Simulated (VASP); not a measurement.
# Na2SO4 (Fddd) in VASP: electric field gradients with r2SCAN

Aim: the electric field gradients of Na2SO4 with r2SCAN.

Everything below comes from runs of VASP 6.6.1. Logs are shortened: lines on timing, memory, paths and dates and some standing lists are left out, and cuts for length are marked.

## Step 1: The cell of the first run

The structure is orthorhombic, space group Fddd (No. 70). The conventional cell has a = 5.868 Å, b = 9.829 Å, c = 12.302 Å, α = 90.00°, β = 90.00°, γ = 90.00°. S (site symmetry 222) has 4 O at 1.48 Å within 2.0 Å. Na (site symmetry 2) has 6 O at 2.33 to 2.52 Å and 1 S at 3.09 Å and 2 Na at 3.19 Å within 3.2 Å. O (site symmetry 1) has 1 S at 1.48 Å within 2.0 Å.

## Step 2: Electric field gradients, r2SCAN

POSCAR reads:

```
Na2SO4
1.0
    0.0000000000      4.9145000000      6.1510000000
    2.9340000000      0.0000000000      6.1510000000
    2.9340000000      4.9145000000      0.0000000000
S Na O
2 4 8
Direct
    0.5000000000      0.5000000000      0.5000000000
    0.7500000000      0.7500000000      0.7500000000
    0.1857257891      0.8142742109      0.1857257891
    0.8142742109      0.1857257891      0.8142742109
    0.0642742109      0.4357257891      0.0642742109
    0.4357257891      0.0642742109      0.4357257891
    0.4887594571      0.3750046296      0.3329038655
    0.8033320478      0.3329038655      0.3750046296
    0.3329038655      0.8033320478      0.4887594571
    0.3750046296      0.4887594571      0.8033320478
    0.7612405429      0.8749953704      0.9170961345
    0.4466679522      0.9170961345      0.8749953704
    0.9170961345      0.4466679522      0.7612405429
    0.8749953704      0.7612405429      0.4466679522
```

INCAR.step1 reads:

```
PREC = Accurate
ENCUT = 520
ISMEAR = 0
SIGMA = 0.01
LREAL = False
LASPH = True
NELM = 100
NBANDS = 57
GGA = PE
ALGO = Normal
EDIFF = 1E-4
LWAVE = True
LCHARG = False
```

INCAR.step2 reads:

```
PREC = Accurate
ENCUT = 520
EDIFF = 1E-8
ISMEAR = 0
SIGMA = 0.01
LREAL = False
LASPH = True
NELM = 100
ALGO = Normal
ISIF = 2
LWAVE = False
LCHARG = False
METAGGA = R2SCAN
LMIXTAU = True
LEFG = True
NBANDS = 57
ISTART = 1
```

KPOINTS reads:

```
regular mesh
0
Gamma
  4 4 4
```

Potentials or basis: VASP PAW PBE potentials, release 64 (S, Na_pv, O).

Command:

```console
> cat potpaw_PBE.64/S/POTCAR potpaw_PBE.64/Na_pv/POTCAR potpaw_PBE.64/O/POTCAR > POTCAR
> cp INCAR.step1 INCAR
> mpirun -np 1 vasp_std > vasp.out
> cp INCAR.step2 INCAR
> mpirun -np 1 vasp_std > vasp.out
```

OUTCAR:

```text
PREC = Accurate
   ENCUT = 520
   EDIFF = 1E-8
   ISMEAR = 0
   LREAL = False
   LASPH = True
   NELM = 100
   ISIF = 2
   METAGGA = R2SCAN
   ISTART = 1

 ion  position               nearest neighbor table
   1  0.500  0.500  0.500-   7 1.48   8 1.48   9 1.48  10 1.48
   2  0.750  0.750  0.750-  11 1.48  12 1.48  13 1.48  14 1.48
   3  0.186  0.814  0.186-  14 2.33  12 2.33
   4  0.814  0.186  0.814-  11 2.33  13 2.33
   5  0.064  0.436  0.064-  10 2.33   8 2.33
   6  0.436  0.064  0.436-   7 2.33   9 2.33
   7  0.489  0.375  0.333-   1 1.48   6 2.33
   8  0.803  0.333  0.375-   1 1.48   5 2.33
   9  0.333  0.803  0.489-   1 1.48   6 2.33
  10  0.375  0.489  0.803-   1 1.48   5 2.33
  11  0.761  0.875  0.917-   2 1.48   4 2.33
  12  0.447  0.917  0.875-   2 1.48   3 2.33
  13  0.917  0.447  0.761-   2 1.48   4 2.33
  14  0.875  0.761  0.447-   2 1.48   3 2.33

  LATTYP: Found a face centered orthorhombic cell.
 ALAT       =     5.8680000000
 B/A-ratio  =     1.6750170416
 C/A-ratio  =     2.0964553511

  Lattice vectors:

 A1 = (   0.0000000000,   4.9145000000,   6.1510000000)
 A2 = (   2.9340000000,   0.0000000000,   6.1510000000)
 A3 = (   2.9340000000,   4.9145000000,   0.0000000000)

Analysis of symmetry for initial positions (statically):
=====================================================================
 Subroutine PRICEL returns:
 Original cell was already a primitive cell.

 Routine SETGRP: Setting up the symmetry group for a
 face centered orthorhombic supercell.

 Subroutine GETGRP returns: Found  8 space group operations
 (whereof  4 operations were pure point group operations)
 out of a pool of  8 trial point group operations.

The static configuration has the point symmetry D_2 .
 The point group associated with its full space group is D_2h.

Analysis of symmetry for dynamics (positions and initial velocities):
=====================================================================
 Subroutine PRICEL returns:
 Original cell was already a primitive cell.

 Routine SETGRP: Setting up the symmetry group for a
 face centered orthorhombic supercell.

 Subroutine GETGRP returns: Found  8 space group operations
 (whereof  4 operations were pure point group operations)
 out of a pool of  8 trial point group operations.

The dynamic configuration has the point symmetry D_2 .
 The point group associated with its full space group is D_2h.

 Subroutine INISYM returns: Found  8 space group operations
 (whereof  4 operations are pure point group operations),
 and found     1 'primitive' translations

----------------------------------------------------------------------------------------

                                     Primitive cell

  volume of cell :     177.3843

  direct lattice vectors                    reciprocal lattice vectors
     0.000000000  4.914500000  6.151000000    -0.170415815  0.101739750  0.081287596
     2.934000000  0.000000000  6.151000000     0.170415815 -0.101739750  0.081287596
     2.934000000  4.914500000  0.000000000     0.170415815  0.101739750 -0.081287596

  length of vectors
     7.873189395  6.814921643  5.723693410     0.214476571  0.214476571  0.214476571

  position of ions in fractional coordinates (direct lattice)
     0.500000000  0.500000000  0.500000000
     0.750000000  0.750000000  0.750000000
     0.185725789  0.814274211  0.185725789
     0.814274211  0.185725789  0.814274211
     0.064274211  0.435725789  0.064274211
     0.435725789  0.064274211  0.435725789
     0.488759457  0.375004630  0.332903866
     0.803332048  0.332903866  0.375004630
     0.332903866  0.803332048  0.488759457
     0.375004630  0.488759457  0.803332048
     0.761240543  0.874995370  0.917096134
     0.446667952  0.917096134  0.874995370
[... 113 lines left out ...]
   LEPSILON=     F    determine dielectric tensor
   LRPA    =     F    only Hartree local field effects (RPA)
 non-spin polarized calculation
 Gauss-broadening in eV      SIGMA  =   0.01
  energy-cutoff  :      520.00
  volume of cell :      177.38
 maximum number of plane-waves:      4798
 NGX is ok and might be reduce to    60
   NGX = 29   NGY = 25   NGZ = 21

 number of electron      87.9999999 magnetization

 Free energy of the ion-electron system (eV)
  ---------------------------------------------------
  ext. energy  EPLUGINS =         0.00000000
  ---------------------------------------------------
  free energy    TOTEN  =      -105.90701257 eV

  energy without entropy =     -105.90701257  energy(sigma->0) =     -105.90701257

 E-fermi :   0.2664     XC(G=0):  -9.7882

 val. band max:        0.2107047311   @ k =   0.2500   0.0000   0.2500
 cond. band min:       6.1035122071   @ k =   0.0000   0.0000   0.0000
 fundamental gap:      5.8928074760
 Fermi energy:         0.2663925804

 k-point     1 :       0.0000    0.0000    0.0000
  band No.  band energies     occupation
      1     -23.6366      2.00000
      2     -23.5224      2.00000
      3     -21.3790      2.00000
      4     -21.3629      2.00000
      5     -21.3480      2.00000
      6     -21.3301      2.00000
[... 1051 lines left out ...]
     55      11.0501      0.00000
     56      11.0501      0.00000
 [bands above 56 left out]

------------------------ aborting loop because EDIFF is reached ----------------------------------------

  FORCE on cell =-STRESS in cart. coord.  units (eV):
  Direction    XX          YY          ZZ          XY          YZ          ZX
  --------------------------------------------------------------------------------------
  -------------------------------------------------------------------------------------
  Total       -1.7734269     -2.0469943     -1.8403346      0.0000000      0.0000000      0.0000000
  in kB      -16.0180155    -18.4889409    -16.6223413      0.0000000      0.0000000      0.0000000
  external PRESSURE =     -17.0430992 kB  Pullay stress =       0.0000000 kB

 VOLUME and BASIS-vectors are now :
 -----------------------------------------------------------------------------
  energy-cutoff  :      520.00
  volume of cell :      177.38
      direct lattice vectors                 reciprocal lattice vectors
     0.000000000  4.914500000  6.151000000    -0.170415815  0.101739750  0.081287596
     2.934000000  0.000000000  6.151000000     0.170415815 -0.101739750  0.081287596
     2.934000000  4.914500000  0.000000000     0.170415815  0.101739750 -0.081287596

 POSITION                                       TOTAL-FORCE (eV/Angst)
 -----------------------------------------------------------------------------------
      2.93400      4.91450      6.15100        -0.000000      0.000000     -0.000000
      4.40100      7.37175      9.22650        -0.000000      0.000000     -0.000000
      2.93400      1.82550      6.15100        -0.000000     -0.004500     -0.000000
      2.93400      8.00350      6.15100        -0.000000      0.004500     -0.000000
      1.46700      0.63175      3.07550        -0.000000      0.004500     -0.000000
      1.46700      4.28275      3.07550        -0.000000     -0.004500     -0.000000
      2.07700      4.03806      5.31301         0.099974      0.095210      0.098970
      2.07700      5.79094      6.98899         0.099974     -0.095210     -0.098970
      3.79100      4.03806      6.98899        -0.099974      0.095210     -0.098970
      3.79100      5.79094      5.31301        -0.099974     -0.095210      0.098970
      5.25800      8.24819     10.06449        -0.099974     -0.095210     -0.098970
      5.25800      6.49531      8.38851        -0.099974      0.095210      0.098970
      3.54400      8.24819      8.38851         0.099974     -0.095210      0.098970
      3.54400      6.49531     10.06449         0.099974      0.095210     -0.098970
 -----------------------------------------------------------------------------------
    total drift:                                0.000000      0.000000     -0.000000

  FREE ENERGIE OF THE ION-ELECTRON SYSTEM (eV)
  ---------------------------------------------------
  free  energy   TOTEN  =      -105.9070125661 eV

  energy  without entropy=     -105.9070125661  energy(sigma->0) =     -105.90701257

 Electric field gradients (V/A^2)
---------------------------------------------------------------------
 ion       V_xx      V_yy      V_zz      V_xy      V_xz      V_yz
---------------------------------------------------------------------
   1      -2.313    -1.628     3.941     0.000    -0.000    -0.000
   2      -2.313    -1.628     3.941     0.000    -0.000    -0.000
   3       2.804     9.280   -12.084     0.000    -0.439    -0.000
   4       2.804     9.280   -12.084     0.000     0.442    -0.000
   5       2.804     9.280   -12.084     0.000    -0.439    -0.000
   6       2.804     9.280   -12.084     0.000     0.442    -0.000
   7      -0.642     5.305    -4.663    77.164    60.962    65.174
   8      -0.640     5.305    -4.665   -77.165   -60.962    65.173
   9      -0.642     5.304    -4.663   -77.163    60.962   -65.171
  10      -0.640     5.305    -4.665    77.161   -60.962   -65.171
  11      -0.642     5.305    -4.663    77.164    60.962    65.174
  12      -0.640     5.305    -4.665   -77.165   -60.962    65.173
  13      -0.642     5.304    -4.663   -77.163    60.962   -65.171
  14      -0.640     5.305    -4.665    77.161   -60.962   -65.171
---------------------------------------------------------------------

 Electric field gradients after diagonalization (V/A^2)
 (convention: |V_zz| > |V_xx| > |V_yy|)
----------------------------------------------------------------------
 ion       V_xx      V_yy      V_zz     asymmetry (V_yy - V_xx)/ V_zz
----------------------------------------------------------------------
   1      -2.313    -1.628     3.941       0.174
   2      -2.313    -1.628     3.941       0.174
   3       9.280     2.817   -12.097       0.534
   4       9.280     2.817   -12.097       0.534
   5       9.280     2.817   -12.097       0.534
   6       9.280     2.817   -12.097       0.534
   7     -74.975   -61.141   136.116       0.102
   8     -74.974   -61.142   136.116       0.102
   9     -74.973   -61.140   136.113       0.102
  10     -74.970   -61.142   136.112       0.102
  11     -74.975   -61.141   136.116       0.102
  12     -74.974   -61.142   136.116       0.102
  13     -74.973   -61.140   136.113       0.102
  14     -74.970   -61.142   136.112       0.102
----------------------------------------------------------------------

           NMR quadrupolar parameters

 Cq : quadrupolar parameter    Cq=e*Q*V_zz/h
 eta: asymmetry parameters     (V_yy - V_xx)/ V_zz
 Q  : nuclear electric quadrupole moment in mb (millibarn)
----------------------------------------------------------------------
 ion       Cq(MHz)       eta       Q (mb)
----------------------------------------------------------------------
   1       0.010       0.174       1.000
   2       0.010       0.174       1.000
   3      -0.029       0.534       1.000
   4      -0.029       0.534       1.000
   5      -0.029       0.534       1.000
   6      -0.029       0.534       1.000
   7       0.329       0.102       1.000
   8       0.329       0.102       1.000
   9       0.329       0.102       1.000
  10       0.329       0.102       1.000
  11       0.329       0.102       1.000
  12       0.329       0.102       1.000
  13       0.329       0.102       1.000
  14       0.329       0.102       1.000
----------------------------------------------------------------------
```

Wall time 15 min (1 thread of Intel Xeon Platinum 8488C (Sapphire Rapids), shared host); peak memory 0.48 GiB.

What came out:

```
Free energy                             : -105.9070 eV
Pressure                                : -1.7 GPa
Largest force                           : 0.170 eV/Å
Band gap on the k mesh                  : 5.89 eV (least direct gap 5.91 eV)
Largest electric field gradient by atom : S +3.9; Na -12.1; O +136.1 V/Å²
```

Forces in eV/Å, atoms in the order of the input:
```
S    0.000  0.000  0.000
S    0.000  0.000  0.000
Na   0.000 -0.004  0.000
Na   0.000  0.004  0.000
Na   0.000  0.004  0.000
Na   0.000 -0.004  0.000
O    0.100  0.095  0.099
O    0.100 -0.095 -0.099
O   -0.100  0.095 -0.099
O   -0.100 -0.095  0.099
O   -0.100 -0.095 -0.099
O   -0.100  0.095  0.099
O    0.100 -0.095  0.099
O    0.100  0.095 -0.099
```

Stress tensor (GPa, compression positive):
```
-1.60  0.00  0.00
 0.00 -1.85  0.00
 0.00  0.00 -1.66
```

Electric field gradients, principal values (V/Å²):
| atom | least | middle | greatest (by size) |
| --- | --- | --- | --- |
| 1 S | -1.628 | -2.313 | 3.941 |
| 2 S | -1.628 | -2.313 | 3.941 |
| 3 Na | 2.817 | 9.280 | -12.097 |
| 4 Na | 2.817 | 9.280 | -12.097 |
| 5 Na | 2.817 | 9.280 | -12.097 |
| 6 Na | 2.817 | 9.280 | -12.097 |
| 7 O | -61.141 | -74.975 | 136.116 |
| 8 O | -61.142 | -74.974 | 136.116 |
| 9 O | -61.140 | -74.973 | 136.113 |
| 10 O | -61.142 | -74.970 | 136.112 |
| 11 O | -61.141 | -74.975 | 136.116 |
| 12 O | -61.142 | -74.974 | 136.116 |
| 13 O | -61.140 | -74.973 | 136.113 |
| 14 O | -61.142 | -74.970 | 136.112 |

Caveat: without QUAD_EFG the Cq values of the log hold for a quadrupole moment of 1 mb, not for the nuclei; the PAW data sets were made with another functional, which shifts forces and pressure a little.
